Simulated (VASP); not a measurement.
# GdSe (Fm-3m) in VASP: notebook, part 5 of 9

VASP 6.6.1.

## (48) Equation of state, PBE, collinear spin, ferromagnetic start, 23.30 Å³/atom

File INCAR:

```
PREC = Normal
ENCUT = 450
EDIFF = 1E-6
ISMEAR = 0
SIGMA = 0.05
LREAL = False
LASPH = True
NELM = 100
ALGO = Normal
ISIF = 2
LWAVE = False
LCHARG = False
ISPIN = 2
MAGMOM = 7 0
LORBIT = 11
LMAXMIX = 6
GGA = PE
ADDGRID = False
```

File KPOINTS:

```
Automatic mesh
0
Gamma
  7 7 7
```

File POSCAR:

```
GdSe
1.0
    0.0000000000      2.8563515425      2.8563515425
    2.8563515425      0.0000000000      2.8563515425
    2.8563515425      2.8563515425      0.0000000000
Gd Se
1 1
Direct
    0.0000000000      0.0000000000      0.0000000000
    0.5000000000      0.5000000000      0.5000000000
```

Potentials or basis: VASP PAW PBE potentials, release 64 (Gd, Se).

Command:

```
cat potpaw_PBE.64/Gd/POTCAR potpaw_PBE.64/Se/POTCAR > POTCAR
mpirun -np 1 vasp_std > vasp.out
```

Wall time 37 s (1 thread of Intel Xeon Platinum 8488C (Sapphire Rapids), shared host); peak memory 0.17 GiB.

The run converged, but some of its settings lie outside the range that counts as converged, so its numbers aren't taken as properties of the crystal.

What came out:

```yaml
Free_energy: -18.8486 eV
Pressure: 5.8 GPa
Band_gap_on_the_k_mesh: none (metal or under the smearing width)
Net_moment: 6.76 μB per cell
Site_moments: Gd +6.62; Se -0.03 μB
Valence_electrons_inside_the_program's_atomic_spheres: Gd 15.30; Se 3.98
```

Caveat: spin-orbit coupling is left out, which moves the levels of the heavy elements; a cell with one magnetic atom can't hold antiferromagnetic order, which such compounds often take; without U or exact exchange the f levels are misplaced, which can shift volumes.

## (49) Equation of state, PBE, collinear spin, ferromagnetic start, 24.75 Å³/atom

INCAR is that of step 48.

KPOINTS is that of step 48.

File POSCAR:

```
GdSe
1.0
    0.0000000000      2.9140711651      2.9140711651
    2.9140711651      0.0000000000      2.9140711651
    2.9140711651      2.9140711651      0.0000000000
Gd Se
1 1
Direct
    0.0000000000      0.0000000000      0.0000000000
    0.5000000000      0.5000000000      0.5000000000
```

Command:

```
cat potpaw_PBE.64/Gd/POTCAR potpaw_PBE.64/Se/POTCAR > POTCAR
mpirun -np 1 vasp_std > vasp.out
```

Wall time 37 s (1 thread of Intel Xeon Platinum 8488C (Sapphire Rapids), shared host); peak memory 0.18 GiB.

The run converged, but some of its settings lie outside the range that counts as converged, so its numbers aren't taken as properties of the crystal.

Results:

```yaml
Free_energy: -18.9104 eV
Pressure: 0.7 GPa
Band_gap_on_the_k_mesh: none (metal or under the smearing width)
Net_moment: 6.76 μB per cell
Site_moments: Gd +6.61; Se -0.03 μB
Valence_electrons_inside_the_program's_atomic_spheres: Gd 15.26; Se 3.94
```

Caveat: spin-orbit coupling is left out, which moves the levels of the heavy elements; a cell with one magnetic atom can't hold antiferromagnetic order, which such compounds often take; without U or exact exchange the f levels are misplaced, which can shift volumes.

## (50) Equation of state, PBE, collinear spin, ferromagnetic start, 23.30 Å³/atom

Changes to INCAR since step 49:

```diff
@@ -1,2 +1,2 @@
-PREC = Normal
+PREC = Accurate
 ENCUT = 450
@@ -5,3 +5,3 @@
 SIGMA = 0.05
-LREAL = False
+LREAL = Auto
 LASPH = True
```

KPOINTS is that of step 49.

File POSCAR:

```
GdSe
1.0
    0.0000000000      2.8563515425      2.8563515425
    2.8563515425      0.0000000000      2.8563515425
    2.8563515425      2.8563515425      0.0000000000
Gd Se
1 1
Direct
    0.0000000000      0.0000000000      0.0000000000
    0.5000000000      0.5000000000      0.5000000000
```

Command:

```
cat potpaw_PBE.64/Gd/POTCAR potpaw_PBE.64/Se/POTCAR > POTCAR
mpirun -np 1 vasp_std > vasp.out
```

It took 1.9 min on 1 thread of Intel Xeon Platinum 8488C (Sapphire Rapids), shared host; peak memory 0.19 GiB.

The run converged, but some of its settings lie outside the range that counts as converged, so its numbers aren't taken as properties of the crystal.

Results:

```
Free energy                                           : -18.8488 eV
Pressure                                              : 5.8 GPa
Band gap on the k mesh                                : none (metal or under the smearing width)
Net moment                                            : 6.75 μB per cell
Site moments                                          : Gd +6.62; Se -0.03 μB
Valence electrons inside the program's atomic spheres : Gd 15.30; Se 3.98
```

Caveat: spin-orbit coupling is left out, which moves the levels of the heavy elements; a cell with one magnetic atom can't hold antiferromagnetic order, which such compounds often take; without U or exact exchange the f levels are misplaced, which can shift volumes.

## (51) Equation of state, PBE, collinear spin, ferromagnetic start, 24.75 Å³/atom

INCAR is that of step 50.

KPOINTS is that of step 50.

File POSCAR:

```
GdSe
1.0
    0.0000000000      2.9140711651      2.9140711651
    2.9140711651      0.0000000000      2.9140711651
    2.9140711651      2.9140711651      0.0000000000
Gd Se
1 1
Direct
    0.0000000000      0.0000000000      0.0000000000
    0.5000000000      0.5000000000      0.5000000000
```

Potentials or basis: VASP PAW PBE potentials, release 64 (Gd, Se).

Command:

```
cat potpaw_PBE.64/Gd/POTCAR potpaw_PBE.64/Se/POTCAR > POTCAR
mpirun -np 1 vasp_std > vasp.out
```

Run time: 2.7 min. Hardware: 1 thread of Intel Xeon Platinum 8488C (Sapphire Rapids), shared host; peak memory 0.2 GiB.

The run converged, but some of its settings lie outside the range that counts as converged, so its numbers aren't taken as properties of the crystal.

What came out:

* Free energy: -18.9106 eV
* Pressure: 0.7 GPa
* Band gap on the k mesh: none (metal or under the smearing width)
* Net moment: 6.76 μB per cell
* Site moments: Gd +6.61; Se -0.03 μB
* Valence electrons inside the program's atomic spheres: Gd 15.26; Se 3.94

Caveat: spin-orbit coupling is left out, which moves the levels of the heavy elements; a cell with one magnetic atom can't hold antiferromagnetic order, which such compounds often take; without U or exact exchange the f levels are misplaced, which can shift volumes.

## (52) Equation of state, PBE, collinear spin, ferromagnetic start, 23.30 Å³/atom

Changes to INCAR since step 51:

```diff
@@ -2,6 +2,6 @@
 ENCUT = 450
-EDIFF = 1E-6
+EDIFF = 0.01
 ISMEAR = 0
 SIGMA = 0.05
-LREAL = Auto
+LREAL = False
 LASPH = True
```

KPOINTS is that of step 51.

File POSCAR:

```
GdSe
1.0
    0.0000000000      2.8563515425      2.8563515425
    2.8563515425      0.0000000000      2.8563515425
    2.8563515425      2.8563515425      0.0000000000
Gd Se
1 1
Direct
    0.0000000000      0.0000000000      0.0000000000
    0.5000000000      0.5000000000      0.5000000000
```

Command:

```
cat potpaw_PBE.64/Gd/POTCAR potpaw_PBE.64/Se/POTCAR > POTCAR
mpirun -np 1 vasp_std > vasp.out
```

Wall time 48 s (1 thread of Intel Xeon Platinum 8488C (Sapphire Rapids), shared host); peak memory 0.19 GiB.

These settings aren't checked as converged: the numbers below hold their error.

What came out:

- Free energy: -18.8498 eV
- Pressure: 10.8 GPa
- Band gap on the k mesh: none (metal or under the smearing width)
- Net moment: 6.73 μB per cell
- Site moments: Gd +6.60; Se -0.03 μB
- Valence electrons inside the program's atomic spheres: Gd 15.31; Se 3.97

Caveat: spin-orbit coupling is left out, which moves the levels of the heavy elements; a cell with one magnetic atom can't hold antiferromagnetic order, which such compounds often take; without U or exact exchange the f levels are misplaced, which can shift volumes.

## (53) Equation of state, PBE, collinear spin, ferromagnetic start, 24.75 Å³/atom

INCAR is that of step 52.

KPOINTS is that of step 52.

File POSCAR:

```
GdSe
1.0
    0.0000000000      2.9140711651      2.9140711651
    2.9140711651      0.0000000000      2.9140711651
    2.9140711651      2.9140711651      0.0000000000
Gd Se
1 1
Direct
    0.0000000000      0.0000000000      0.0000000000
    0.5000000000      0.5000000000      0.5000000000
```

Command:

```
cat potpaw_PBE.64/Gd/POTCAR potpaw_PBE.64/Se/POTCAR > POTCAR
mpirun -np 1 vasp_std > vasp.out
```

It took 41 s on 1 thread of Intel Xeon Platinum 8488C (Sapphire Rapids), shared host; peak memory 0.21 GiB.

The run converged, but some of its settings lie outside the range that counts as converged, so its numbers aren't taken as properties of the crystal.

Results:

```yaml
Free_energy: -19.0091 eV
Pressure: -29.0 GPa
Band_gap_on_the_k_mesh: none (metal or under the smearing width)
Net_moment: 6.69 μB per cell
Site_moments: Gd +6.75; Se -0.03 μB
Valence_electrons_inside_the_program's_atomic_spheres: Gd 15.14; Se 3.98
```

Caveat: spin-orbit coupling is left out, which moves the levels of the heavy elements; a cell with one magnetic atom can't hold antiferromagnetic order, which such compounds often take; without U or exact exchange the f levels are misplaced, which can shift volumes.

## (54) Equation of state, PBE, collinear spin, ferromagnetic start, 23.30 Å³/atom

Changes to INCAR since step 53:

```diff
@@ -2,3 +2,3 @@
 ENCUT = 450
-EDIFF = 0.01
+EDIFF = 0.001
 ISMEAR = 0
```

KPOINTS is that of step 53.

File POSCAR:

```
GdSe
1.0
    0.0000000000      2.8563515425      2.8563515425
    2.8563515425      0.0000000000      2.8563515425
    2.8563515425      2.8563515425      0.0000000000
Gd Se
1 1
Direct
    0.0000000000      0.0000000000      0.0000000000
    0.5000000000      0.5000000000      0.5000000000
```

Potentials or basis: VASP PAW PBE potentials, release 64 (Gd, Se).

Command:

```
cat potpaw_PBE.64/Gd/POTCAR potpaw_PBE.64/Se/POTCAR > POTCAR
mpirun -np 1 vasp_std > vasp.out
```

It took 47 s on 1 thread of Intel Xeon Platinum 8488C (Sapphire Rapids), shared host; peak memory 0.2 GiB.

These settings aren't checked as converged: the numbers below hold their error.

Results:

| Quantity | Value |
| --- | --- |
| Free energy | -18.8485 eV |
| Pressure | 4.8 GPa |
| Band gap on the k mesh | none (metal or under the smearing width) |
| Net moment | 6.76 μB per cell |
| Site moments | Gd +6.62; Se -0.03 μB |
| Valence electrons inside the program's atomic spheres | Gd 15.29; Se 3.98 |

Caveat: spin-orbit coupling is left out, which moves the levels of the heavy elements; a cell with one magnetic atom can't hold antiferromagnetic order, which such compounds often take; without U or exact exchange the f levels are misplaced, which can shift volumes.

## (55) Equation of state, PBE, collinear spin, ferromagnetic start, 24.75 Å³/atom

INCAR is that of step 54.

KPOINTS is that of step 54.

File POSCAR:

```
GdSe
1.0
    0.0000000000      2.9140711651      2.9140711651
    2.9140711651      0.0000000000      2.9140711651
    2.9140711651      2.9140711651      0.0000000000
Gd Se
1 1
Direct
    0.0000000000      0.0000000000      0.0000000000
    0.5000000000      0.5000000000      0.5000000000
```

Command:

```
cat potpaw_PBE.64/Gd/POTCAR potpaw_PBE.64/Se/POTCAR > POTCAR
mpirun -np 1 vasp_std > vasp.out
```

Run time: 60 s. Hardware: 1 thread of Intel Xeon Platinum 8488C (Sapphire Rapids), shared host; peak memory 0.21 GiB.

The run converged, but some of its settings lie outside the range that counts as converged, so its numbers aren't taken as properties of the crystal.

Results:

```
Free energy                                           : -18.9104 eV
Pressure                                              : -0.9 GPa
Band gap on the k mesh                                : none (metal or under the smearing width)
Net moment                                            : 6.77 μB per cell
Site moments                                          : Gd +6.62; Se -0.03 μB
Valence electrons inside the program's atomic spheres : Gd 15.26; Se 3.95
```

Caveat: spin-orbit coupling is left out, which moves the levels of the heavy elements; a cell with one magnetic atom can't hold antiferromagnetic order, which such compounds often take; without U or exact exchange the f levels are misplaced, which can shift volumes.

## (56) Equation of state, PBE, collinear spin, ferromagnetic start, 23.30 Å³/atom

Changes to INCAR since step 55:

```diff
@@ -2,3 +2,3 @@
 ENCUT = 450
-EDIFF = 0.001
+EDIFF = 1E-4
 ISMEAR = 0
```

KPOINTS is that of step 55.

File POSCAR:

```
GdSe
1.0
    0.0000000000      2.8563515425      2.8563515425
    2.8563515425      0.0000000000      2.8563515425
    2.8563515425      2.8563515425      0.0000000000
Gd Se
1 1
Direct
    0.0000000000      0.0000000000      0.0000000000
    0.5000000000      0.5000000000      0.5000000000
```

Command:

```
cat potpaw_PBE.64/Gd/POTCAR potpaw_PBE.64/Se/POTCAR > POTCAR
mpirun -np 1 vasp_std > vasp.out
```

Wall time 51 s (1 thread of Intel Xeon Platinum 8488C (Sapphire Rapids), shared host); peak memory 0.19 GiB.

The run converged, but some of its settings lie outside the range that counts as converged, so its numbers aren't taken as properties of the crystal.

What came out:

```
Free energy                                           : -18.8485 eV
Pressure                                              : 5.8 GPa
Band gap on the k mesh                                : none (metal or under the smearing width)
Net moment                                            : 6.76 μB per cell
Site moments                                          : Gd +6.62; Se -0.03 μB
Valence electrons inside the program's atomic spheres : Gd 15.29; Se 3.98
```

Caveat: spin-orbit coupling is left out, which moves the levels of the heavy elements; a cell with one magnetic atom can't hold antiferromagnetic order, which such compounds often take; without U or exact exchange the f levels are misplaced, which can shift volumes.

## (57) Equation of state, PBE, collinear spin, ferromagnetic start, 24.75 Å³/atom

INCAR is that of step 56.

KPOINTS is that of step 56.

File POSCAR:

```
GdSe
1.0
    0.0000000000      2.9140711651      2.9140711651
    2.9140711651      0.0000000000      2.9140711651
    2.9140711651      2.9140711651      0.0000000000
Gd Se
1 1
Direct
    0.0000000000      0.0000000000      0.0000000000
    0.5000000000      0.5000000000      0.5000000000
```

Potentials or basis: VASP PAW PBE potentials, release 64 (Gd, Se).

Command:

```
cat potpaw_PBE.64/Gd/POTCAR potpaw_PBE.64/Se/POTCAR > POTCAR
mpirun -np 1 vasp_std > vasp.out
```

Wall time 65 s (1 thread of Intel Xeon Platinum 8488C (Sapphire Rapids), shared host); peak memory 0.21 GiB.

These settings aren't checked as converged: the numbers below hold their error.

Results:

```yaml
Free_energy: -18.9103 eV
Pressure: 0.4 GPa
Band_gap_on_the_k_mesh: none (metal or under the smearing width)
Net_moment: 6.76 μB per cell
Site_moments: Gd +6.61; Se -0.03 μB
Valence_electrons_inside_the_program's_atomic_spheres: Gd 15.26; Se 3.94
```

Caveat: spin-orbit coupling is left out, which moves the levels of the heavy elements; a cell with one magnetic atom can't hold antiferromagnetic order, which such compounds often take; without U or exact exchange the f levels are misplaced, which can shift volumes.

## (58) Equation of state, PBE, collinear spin, ferromagnetic start, 23.30 Å³/atom

Changes to INCAR since step 57:

```diff
@@ -2,3 +2,3 @@
 ENCUT = 450
-EDIFF = 1E-4
+EDIFF = 1E-5
 ISMEAR = 0
```

KPOINTS is that of step 57.

File POSCAR:

```
GdSe
1.0
    0.0000000000      2.8563515425      2.8563515425
    2.8563515425      0.0000000000      2.8563515425
    2.8563515425      2.8563515425      0.0000000000
Gd Se
1 1
Direct
    0.0000000000      0.0000000000      0.0000000000
    0.5000000000      0.5000000000      0.5000000000
```

Command:

```
cat potpaw_PBE.64/Gd/POTCAR potpaw_PBE.64/Se/POTCAR > POTCAR
mpirun -np 1 vasp_std > vasp.out
```

Run time: 46 s. Hardware: 1 thread of Intel Xeon Platinum 8488C (Sapphire Rapids), shared host; peak memory 0.19 GiB.

These settings aren't checked as converged: the numbers below hold their error.

What came out:

* Free energy: -18.8485 eV
* Pressure: 5.8 GPa
* Band gap on the k mesh: none (metal or under the smearing width)
* Net moment: 6.76 μB per cell
* Site moments: Gd +6.62; Se -0.03 μB
* Valence electrons inside the program's atomic spheres: Gd 15.29; Se 3.98

Caveat: spin-orbit coupling is left out, which moves the levels of the heavy elements; a cell with one magnetic atom can't hold antiferromagnetic order, which such compounds often take; without U or exact exchange the f levels are misplaced, which can shift volumes.

## (59) Equation of state, PBE, collinear spin, ferromagnetic start, 24.75 Å³/atom

INCAR is that of step 58.

KPOINTS is that of step 58.

File POSCAR:

```
GdSe
1.0
    0.0000000000      2.9140711651      2.9140711651
    2.9140711651      0.0000000000      2.9140711651
    2.9140711651      2.9140711651      0.0000000000
Gd Se
1 1
Direct
    0.0000000000      0.0000000000      0.0000000000
    0.5000000000      0.5000000000      0.5000000000
```

Command:

```
cat potpaw_PBE.64/Gd/POTCAR potpaw_PBE.64/Se/POTCAR > POTCAR
mpirun -np 1 vasp_std > vasp.out
```

Run time: 83 s. Hardware: 1 thread of Intel Xeon Platinum 8488C (Sapphire Rapids), shared host; peak memory 0.22 GiB.

These settings aren't checked as converged: the numbers below hold their error.

What came out:

```yaml
Free_energy: -18.9103 eV
Pressure: 0.8 GPa
Band_gap_on_the_k_mesh: none (metal or under the smearing width)
Net_moment: 6.76 μB per cell
Site_moments: Gd +6.61; Se -0.03 μB
Valence_electrons_inside_the_program's_atomic_spheres: Gd 15.26; Se 3.94
```

Caveat: spin-orbit coupling is left out, which moves the levels of the heavy elements; a cell with one magnetic atom can't hold antiferromagnetic order, which such compounds often take; without U or exact exchange the f levels are misplaced, which can shift volumes.

## (60) Equation of state, PBE, collinear spin, ferromagnetic start, 23.30 Å³/atom

Changes to INCAR since step 59:

```diff
@@ -2,3 +2,3 @@
 ENCUT = 450
-EDIFF = 1E-5
+EDIFF = 1E-6
 ISMEAR = 0
@@ -17,2 +17,2 @@
 GGA = PE
-ADDGRID = False
+ADDGRID = True
```

KPOINTS is that of step 59.

File POSCAR:

```
GdSe
1.0
    0.0000000000      2.8563515425      2.8563515425
    2.8563515425      0.0000000000      2.8563515425
    2.8563515425      2.8563515425      0.0000000000
Gd Se
1 1
Direct
    0.0000000000      0.0000000000      0.0000000000
    0.5000000000      0.5000000000      0.5000000000
```

Potentials or basis: VASP PAW PBE potentials, release 64 (Gd, Se).

Command:

```
cat potpaw_PBE.64/Gd/POTCAR potpaw_PBE.64/Se/POTCAR > POTCAR
mpirun -np 1 vasp_std > vasp.out
```

Run time: 68 s. Hardware: 1 thread of Intel Xeon Platinum 8488C (Sapphire Rapids), shared host; peak memory 0.28 GiB.

The run converged, but some of its settings lie outside the range that counts as converged, so its numbers aren't taken as properties of the crystal.

What came out:

* Free energy: -18.8485 eV
* Pressure: 5.8 GPa
* Band gap on the k mesh: none (metal or under the smearing width)
* Net moment: 6.76 μB per cell
* Site moments: Gd +6.62; Se -0.03 μB
* Valence electrons inside the program's atomic spheres: Gd 15.30; Se 3.98

Caveat: spin-orbit coupling is left out, which moves the levels of the heavy elements; a cell with one magnetic atom can't hold antiferromagnetic order, which such compounds often take; without U or exact exchange the f levels are misplaced, which can shift volumes.

## (61) Equation of state, PBE, collinear spin, ferromagnetic start, 24.75 Å³/atom

INCAR is that of step 60.

KPOINTS is that of step 60.

File POSCAR:

```
GdSe
1.0
    0.0000000000      2.9140711651      2.9140711651
    2.9140711651      0.0000000000      2.9140711651
    2.9140711651      2.9140711651      0.0000000000
Gd Se
1 1
Direct
    0.0000000000      0.0000000000      0.0000000000
    0.5000000000      0.5000000000      0.5000000000
```

Command:

```
cat potpaw_PBE.64/Gd/POTCAR potpaw_PBE.64/Se/POTCAR > POTCAR
mpirun -np 1 vasp_std > vasp.out
```

Run time: 1.7 min. Hardware: 1 thread of Intel Xeon Platinum 8488C (Sapphire Rapids), shared host; peak memory 0.31 GiB.

The run converged, but some of its settings lie outside the range that counts as converged, so its numbers aren't taken as properties of the crystal.

Results:

```yaml
Free_energy: -18.9103 eV
Pressure: 0.7 GPa
Band_gap_on_the_k_mesh: none (metal or under the smearing width)
Net_moment: 6.76 μB per cell
Site_moments: Gd +6.61; Se -0.03 μB
Valence_electrons_inside_the_program's_atomic_spheres: Gd 15.26; Se 3.94
```

Caveat: spin-orbit coupling is left out, which moves the levels of the heavy elements; a cell with one magnetic atom can't hold antiferromagnetic order, which such compounds often take; without U or exact exchange the f levels are misplaced, which can shift volumes.

(Continued in part 6 of 9.)
